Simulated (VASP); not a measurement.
# Al2Pd (Fm-3m) in VASP: notebook

Runs on Al2Pd. Level: PBEsol. Tasks: relaxation of cell and atoms.

Program: VASP 6.6.1. These are calculated values, not measurements. Logs are shortened: lines on timing, memory, paths and dates and some standing lists are left out, and cuts for length are marked.

## 1. The cell of the first run

It takes space group Fm-3m (No. 225, cubic). The conventional cell has a = 5.899 Å, b = 5.899 Å, c = 5.899 Å, α = 90.00°, β = 90.00°, γ = 90.00°. Al (site symmetry -43m) has 4 Pd at 2.55 Å and 6 Al at 2.95 Å within 3.4 Å. Pd (site symmetry m-3m) has 8 Al at 2.55 Å within 3.4 Å.

## 2. Relaxation of cell and atoms, PBEsol, target pressure 5 GPa, at which the enthalpy is minimised

INCAR

```
SYSTEM = Al2Pd
PREC = Accurate
ENCUT = 600
EDIFF = 1E-7
ISMEAR = -1
SIGMA = 0.1
LREAL = .FALSE.
LASPH = .TRUE.
NELM = 80
ALGO = Normal
ISIF = 3
LWAVE = .FALSE.
LCHARG = .FALSE.
GGA = PS
IBRION = 2
NSW = 80
EDIFFG = -0.01
PSTRESS = 50.0
```

KPOINTS

```
Automatic mesh
0
G
  8 8 8
  0 0 0
```

POSCAR

```
Al2Pd
1.0
    0.0000000000      2.9495355700      2.9495355700
    2.9495355700      0.0000000000      2.9495355700
    2.9495355700      2.9495355700      0.0000000000
Al Pd
2 1
Direct
    0.2500000000      0.2500000000      0.2500000000
    0.7500000000      0.7500000000      0.7500000000
    0.0000000000      0.0000000000      0.0000000000
```

Potentials or basis: VASP PAW PBE potentials, release 64 (Al, Pd).

Launch:

```sh
cat potpaw_PBE.64/Al/POTCAR potpaw_PBE.64/Pd/POTCAR > POTCAR
mpirun -np 1 vasp_std > vasp.out
```

OUTCAR:

```text
SYSTEM = Al2Pd
   PREC = Accurate
   ENCUT = 600
   EDIFF = 1E-7
   ISMEAR = -1
   LREAL = .FALSE.
   LASPH = .TRUE.
   NELM = 80
   ISIF = 3
   GGA = PS
   IBRION = 2
   NSW = 80
   EDIFFG = -0.01
   PSTRESS = 50.0

 ion  position               nearest neighbor table
   1  0.250  0.250  0.250-   3 2.55   3 2.55   3 2.55   3 2.55   2 2.95   2 2.95   2 2.95   2 2.95
                             2 2.95   2 2.95
   2  0.750  0.750  0.750-   3 2.55   3 2.55   3 2.55   3 2.55   1 2.95   1 2.95   1 2.95   1 2.95
                             1 2.95   1 2.95
   3  0.000  0.000  0.000-   2 2.55   2 2.55   2 2.55   1 2.55   2 2.55   1 2.55   1 2.55   1 2.55

  LATTYP: Found a face centered cubic cell.
 ALAT       =     5.8990711400

  Lattice vectors:

 A1 = (   0.0000000000,   2.9495355700,   2.9495355700)
 A2 = (   2.9495355700,   0.0000000000,   2.9495355700)
 A3 = (   2.9495355700,   2.9495355700,   0.0000000000)

Analysis of symmetry for initial positions (statically):
=====================================================================
 Subroutine PRICEL returns:
 Original cell was already a primitive cell.

 Routine SETGRP: Setting up the symmetry group for a
 face centered cubic supercell.

 Subroutine GETGRP returns: Found 48 space group operations
 (whereof 48 operations were pure point group operations)
 out of a pool of 48 trial point group operations.

The static configuration has the point symmetry O_h .

Analysis of symmetry for dynamics (positions and initial velocities):
=====================================================================
 Subroutine PRICEL returns:
 Original cell was already a primitive cell.

 Routine SETGRP: Setting up the symmetry group for a
 face centered cubic supercell.

 Subroutine GETGRP returns: Found 48 space group operations
 (whereof 48 operations were pure point group operations)
 out of a pool of 48 trial point group operations.

The dynamic configuration has the point symmetry O_h .

 Subroutine INISYM returns: Found 48 space group operations
 (whereof 48 operations are pure point group operations),
 and found     1 'primitive' translations

----------------------------------------------------------------------------------------

                                     Primitive cell

  volume of cell :      51.3205

  direct lattice vectors                    reciprocal lattice vectors
[... 99 lines left out ...]
   PSTRESS=   50.0 pullay stress
   NELECT =      16.0000    total number of electrons
   NUPDOWN=      -1.0000    fix difference up-down
   EMIN   =  10.00;   EMAX   =-10.00  energy-range for DOS
   EFERMI =   0.00;   METHOD = LEGACY
   ISMEAR =    -1;   SIGMA  =   0.10  broadening in eV -4-tet -1-fermi 0-gaus
   EFERMI_NEDOS =   21; number of points for ismear=-14 and -15
   IALGO  =     38    algorithm
   IMIX   =      4    mixing-type and parameters
     AMIX     =   0.40;   BMIX     =  1.00
     AMIX_MAG =   1.60;   BMIX_MAG =  1.00
  volume/ion in A,a.u.               =      17.11       115.44
  Fermi-wavevector in a.u.,A,eV,Ry     =   1.110072  2.097732 16.765916  1.232260
  Thomas-Fermi vector in A             =   2.246619
   LORBIT       =      0    0 simple, 1 ext, 2 COOP (PROOUT), +10 PAW based schemes
   GGA     = PS    functional components
   LHFCALC =     F    Hartree Fock is set to
   AEXX    =    0.0000 exact exchange contribution
   IVDW    =     0    specifies the selected vdW correction
   LEPSILON=     F    determine dielectric tensor
   LRPA    =     F    only Hartree local field effects (RPA)
 conjugate gradient relaxation of ions
 non-spin polarized calculation
  energy-cutoff  :      600.00
  volume of cell :       51.32
 maximum number of plane-waves:      1732
 NGX is ok and might be reduce to    36
   NGX = 17   NGY = 17   NGZ = 17

--------------------------------------- Ionic step        1  -------------------------------------------

 number of electron      15.9999999 magnetization

 Free energy of the ion-electron system (eV)
  ---------------------------------------------------
  ext. energy  EPLUGINS =         0.00000000
  ---------------------------------------------------
  free energy    TOTEN  =       -15.99906292 eV

  energy without entropy =      -15.95894160  energy(sigma->0) =      -15.97900226

------------------------ aborting loop because EDIFF is reached ----------------------------------------

  FORCE on cell =-STRESS in cart. coord.  units (eV):
  Direction    XX          YY          ZZ          XY          YZ          ZX
  --------------------------------------------------------------------------------------
  -------------------------------------------------------------------------------------
  Total       -0.1980939     -0.1980939     -0.1980939     -0.0000000     -0.0000000      0.0000000
  in kB       -6.1843047     -6.1843047     -6.1843047     -0.0000000     -0.0000000      0.0000000
  external PRESSURE =     -56.1843047 kB  Pullay stress =      50.0000000 kB
[... 65 lines left out ...]
--------------------------------------- Ionic step        3  -------------------------------------------

 number of electron      16.0000000 magnetization

 Free energy of the ion-electron system (eV)
  ---------------------------------------------------
  ext. energy  EPLUGINS =         0.00000000
  ---------------------------------------------------
  free energy    TOTEN  =       -15.97113210 eV

  energy without entropy =      -15.93226585  energy(sigma->0) =      -15.95169898

 E-fermi :   8.0916     XC(G=0): -10.9275

 val. band max:        7.9860342776   @ k =   0.3750   0.2500   0.0000
 cond. band min:       8.0958541114   @ k =   0.2500   0.1250   0.0000
 fundamental gap:      0.1098198338
 Fermi energy:         8.0915928386

 k-point     1 :       0.0000    0.0000    0.0000
  band No.  band energies     occupation
      1      -1.7817      2.00000
      2       3.0233      2.00000
      3       3.0233      2.00000
      4       3.0233      2.00000
      5       4.1822      2.00000
      6       4.1822      2.00000
      7      11.6374      0.00000
      8      12.1155      0.00000
      9      12.1155      0.00000
     10      12.1155      0.00000
     11      12.8356      0.00000
     12      12.8356      0.00000
[... 331 lines left out ...]
 k-point    24 :      -0.3750    0.2500    0.1250
  band No.  band energies     occupation
      1       1.2034      2.00000
      2       2.0125      2.00000
      3       3.1405      2.00000
      4       3.5944      2.00000
      5       4.1472      2.00000
      6       4.5095      2.00000
      7       4.6104      2.00000
      8       7.1400      1.99985
      9       8.1042      0.93694
     10      11.7855      0.00000
     11      12.9853      0.00000
     12      15.4361      0.00000

 [... further k-points ...]
[... 5 lines left out ...]
  --------------------------------------------------------------------------------------
  -------------------------------------------------------------------------------------
  Total        1.5202429      1.5202429      1.5202429     -0.0000000      0.0000000      0.0000000
  in kB       49.5616830     49.5616830     49.5616830     -0.0000000      0.0000000      0.0000000
  external PRESSURE =      -0.4383170 kB  Pullay stress =      50.0000000 kB
[... 22 lines left out ...]
  energy  without entropy=      -15.9322658531  energy(sigma->0) =      -15.95169898

  enthalpy is  TOTEN    =       -14.4374443826 eV   P V=        1.5336877160

 reached required accuracy - stopping structural energy minimisation
```

OSZICAR:

```text
N       E                     dE             d eps       ncg     rms          rms(c)
DAV:   1     0.578992585232E+02    0.57899E+02   -0.72778E+03   696   0.128E+03
DAV:   2    -0.146943959736E+02   -0.72594E+02   -0.65591E+02   788   0.208E+02
DAV:   3    -0.165366414511E+02   -0.18422E+01   -0.18186E+01   880   0.343E+01
[... 27 lines left out ...]
DAV:   5    -0.159711119146E+02    0.17878E-03   -0.64399E-04   804   0.213E-01    0.813E-02
DAV:   6    -0.159711330378E+02   -0.21123E-04   -0.15288E-04   736   0.118E-01    0.110E-02
DAV:   7    -0.159711325388E+02    0.49906E-06   -0.12676E-05   776   0.430E-02    0.383E-03
DAV:   8    -0.159711321364E+02    0.40240E-06   -0.10501E-06   776   0.118E-02    0.951E-04
DAV:   9    -0.159711320986E+02    0.37762E-07   -0.10668E-07   388   0.336E-03
   3 F= -.14437444E+02 E0= -.14418011E+02  d E =-.399677E-01
```

CONTCAR:

```text
Al2Pd
   1.00000000000000
    -0.0000000000000000    2.9072508567483393    2.9072508567483393
     2.9072508567483393    0.0000000000000000    2.9072508567483393
     2.9072508567483393    2.9072508567483393    0.0000000000000000
  Al              Pd
     2     1
Direct
     0.2500000000000000    0.2500000000000000    0.2500000000000000
     0.7500000000000000    0.7500000000000000    0.7500000000000000
     0.0000000000000000    0.0000000000000000    0.0000000000000000

  0.00000000E+00  0.00000000E+00  0.00000000E+00
  0.00000000E+00  0.00000000E+00  0.00000000E+00
  0.00000000E+00  0.00000000E+00  0.00000000E+00
```

Wall time 50 s (1 thread of Intel Xeon Platinum 8488C (Sapphire Rapids), shared host); peak memory 0.22 GiB.

Results:

* Free energy: -15.9711 eV
* Relaxed volume: 16.38 Å³/atom
* Relaxed cell: a = 4.111 Å, b = 4.111 Å, c = 4.111 Å, α = 60.00°, β = 60.00°, γ = 60.00°
* Space group after relaxing (to 0.1 Å): Fm-3m (No. 225)
* Energy change on relaxing (the run minimises the enthalpy): +9.3 meV/atom
* Ionic steps: 3
* Pressure after relaxing: 5.0 GPa
* Band gap on the k mesh: zero (bands 8 and 9 overlap by 5.56 eV)

Step by step:
```tsv
step	energy change (eV)	largest force (eV/Å)	pressure (GPa)	volume (Å³)
1	0.0000	0.0000	-0.62	51.32
2	0.1394	0.0000	11.91	46.99
3	0.0279	0.0000	4.96	49.14
```

Final structure:
```
CELL_PARAMETERS angstrom
0.00000 2.90725 2.90725
2.90725 0.00000 2.90725
2.90725 2.90725 0.00000
ATOMIC_POSITIONS crystal
Al 0.25000 0.25000 0.25000
Al 0.75000 0.75000 0.75000
Pd 0.00000 0.00000 0.00000
```

Caveat: the cell is relaxed towards a set pressure, so the run minimises the enthalpy, not the energy; the PAW data sets were made with another functional, which shifts forces and pressure a little.

## 3. Relaxation of cell and atoms, PBEsol, target pressure 10 GPa, at which the enthalpy is minimised

INCAR

```
SYSTEM = Al2Pd
PREC = Accurate ; ENCUT = 600
EDIFF = 1E-6 ; ISMEAR = -1
SIGMA = 0.1 ; LREAL = .False.
LASPH = .True. ; NELM = 100
ALGO = Normal ; ISIF = 3
LWAVE = .False. ; LCHARG = .False.
GGA = PS ; IBRION = 2
NSW = 80 ; EDIFFG = -0.01
PSTRESS = 100.0
```

KPOINTS

```
Automatic mesh
0
Gamma
  8 8 8
  0 0 0
```

POSCAR is that of step 2.

Potentials or basis: VASP PAW PBE potentials, release 64 (Al, Pd).

Launch:

```sh
cat potpaw_PBE.64/Al/POTCAR potpaw_PBE.64/Pd/POTCAR > POTCAR
mpirun -np 1 vasp_std > vasp.out
```

It took 66 s on 1 thread of Intel Xeon Platinum 8488C (Sapphire Rapids), shared host; peak memory 0.22 GiB.

Results (log left out):

| Item | Value |
| --- | --- |
| Free energy | -15.8970 eV |
| Relaxed volume | 15.85 Å³/atom |
| Relaxed cell | a = 4.066 Å, b = 4.066 Å, c = 4.066 Å, α = 60.00°, β = 60.00°, γ = 60.00° |
| Space group after relaxing (to 0.1 Å) | Fm-3m (No. 225) |
| Energy change on relaxing (the run minimises the enthalpy) | +34.0 meV/atom |
| Ionic steps | 4 |
| Pressure after relaxing | 10.0 GPa |
| Band gap on the k mesh | zero (bands 8 and 9 overlap by 5.63 eV) |

The path:
```
step  energy change (eV)  largest force (eV/Å)  pressure (GPa)  volume (Å³)
   1              0.0000                0.0000           -0.62        51.32
   2              0.5811                0.0000           27.98        43.35
   3              0.0976                0.0000            9.73        47.61
   4              0.1021                0.0000           10.01        47.54
```

Final structure:
```
Al Pd
1.0
     0.00000    2.87524    2.87524
     2.87524    0.00000    2.87524
     2.87524    2.87524    0.00000
Al Pd
2 1
Direct
  0.25000 0.25000 0.25000
  0.75000 0.75000 0.75000
  0.00000 0.00000 0.00000
```

Levels at points of the mesh, in eV from the Fermi level:
```tsv
k point	band 5	band 6	band 7	band 8	band 9	band 10	band 11	band 12
(0.00, 0.00, 0.00)	-4.06	-4.06	3.83	4.04	4.04	4.04	4.91	4.91
(0.50, 0.00, 0.00)	-3.87	-3.87	-3.62	1.22	1.22	4.05	4.64	4.64
(0.50, 0.50, 0.00)	-4.14	-3.63	-2.99	-1.59	-1.59	2.62	3.14	8.40
```

Caveat: the cell is relaxed towards a set pressure, so the run minimises the enthalpy, not the energy; the PAW data sets were made with another functional, which shifts forces and pressure a little.

## 4. Relaxation of cell and atoms, PBEsol, target pressure 20 GPa, at which the enthalpy is minimised

INCAR

```
SYSTEM = Al2Pd
PREC     = Accurate       ! precision mode
ENCUT    = 600            ! plane-wave cutoff, eV
EDIFF    = 1E-6           ! SCF threshold, eV
ISMEAR   = -1             ! smearing method
SIGMA    = 0.1            ! smearing width, eV
LREAL    = .FALSE.        ! projectors in reciprocal space
LASPH    = .TRUE.         ! aspherical terms in the spheres
NELM     = 80             ! most SCF steps
ALGO     = Normal         ! electronic algorithm
ISIF     = 3              ! what is computed and relaxed
LWAVE    = .FALSE.        ! write WAVECAR
LCHARG   = .FALSE.        ! write CHGCAR
GGA      = PS             ! functional
IBRION   = 2              ! ionic algorithm
NSW      = 80             ! ionic steps
EDIFFG   = -0.01          ! ionic threshold
PSTRESS  = 200.0
```

KPOINTS

```
regular mesh
0
G
  8 8 8
  0 0 0
```

POSCAR is that of step 3.

Launch:

```sh
cat potpaw_PBE.64/Al/POTCAR potpaw_PBE.64/Pd/POTCAR > POTCAR
mpirun -np 1 vasp_std > vasp.out
```

It took 84 s on 1 thread of Intel Xeon Platinum 8488C (Sapphire Rapids), shared host; peak memory 0.21 GiB.

It converged, with:

```yaml
Free_energy: -15.6619 eV
Relaxed_volume: 15.00 Å³/atom
Relaxed_cell: a = 3.992 Å, b = 3.992 Å, c = 3.992 Å, α = 60.00°, β = 60.00°, γ = 60.00°
Space_group_after_relaxing_to_0.1_Å: Fm-3m (No. 225)
Energy_change_on_relaxing_the_run_minimises_the_enthalpy: +112.4 meV/atom
Ionic_steps: 7
Pressure_after_relaxing: 20.0 GPa
Band_gap_on_the_k_mesh: zero (bands 8 and 9 overlap by 5.76 eV)
```

The path:
```csv
step,energy change (eV),largest force (eV/Å),pressure (GPa),volume (Å³)
1,0.0000,0.0000,-0.62,51.32
2,2.7281,0.0000,81.10,36.64
3,0.2949,0.0000,18.49,45.34
4,0.3277,0.0000,19.66,45.06
5,0.3426,0.0000,20.22,44.94
6,0.3281,0.0000,19.64,45.06
7,0.3371,0.0000,20.01,44.99
```

Final structure:
```cif
data_structure
_symmetry_space_group_name_H-M 'P 1'
_symmetry_Int_Tables_number 1
_cell_length_a 3.9921
_cell_length_b 3.9921
_cell_length_c 3.9921
_cell_angle_alpha 60.000
_cell_angle_beta 60.000
_cell_angle_gamma 60.000
_cell_volume 44.99
loop_
_atom_site_label
_atom_site_type_symbol
_atom_site_fract_x
_atom_site_fract_y
_atom_site_fract_z
_atom_site_occupancy
Al1 Al 0.25000 0.25000 0.25000 1
Al2 Al 0.75000 0.75000 0.75000 1
Pd1 Pd 0.00000 0.00000 0.00000 1
```

Levels at points of the mesh, in eV from the Fermi level:
```
           k point  band 5  band 6  band 7  band 8  band 9  band 10  band 11  band 12
(0.00, 0.00, 0.00)   -4.32   -4.32    4.07    4.07    4.07     4.31     5.18     5.18
(0.50, 0.00, 0.00)   -4.11   -4.11   -3.80    1.23    1.23     4.17     4.83     4.83
(0.50, 0.50, 0.00)   -4.38   -3.85   -3.12   -1.70   -1.70     2.95     3.18     8.44
```

Caveat: the cell is relaxed towards a set pressure, so the run minimises the enthalpy, not the energy; the PAW data sets were made with another functional, which shifts forces and pressure a little.

## 5. Summary

| cell | gap on the mesh (eV) | pressure (GPa) |
| --- | --- | --- |
| relaxed to 5 GPa | none | 5.0 |
| relaxed to 10 GPa | none | 10.0 |
| relaxed to 20 GPa | none | 20.0 |

Alike in all rows: task relaxation of cell and atoms; level PBEsol; potentials or basis VASP PAW PBE potentials, release 64 (Al, Pd); no spin polarisation; k mesh 8 × 8 × 8; cutoff (eV) 600; smearing fermi-dirac 0.1 eV.

Caveats: the cell is relaxed towards a set pressure, so the run minimises the enthalpy, not the energy; the PAW data sets were made with another functional, which shifts forces and pressure a little.

Absolute energies hang on the potentials; compare differences alone.
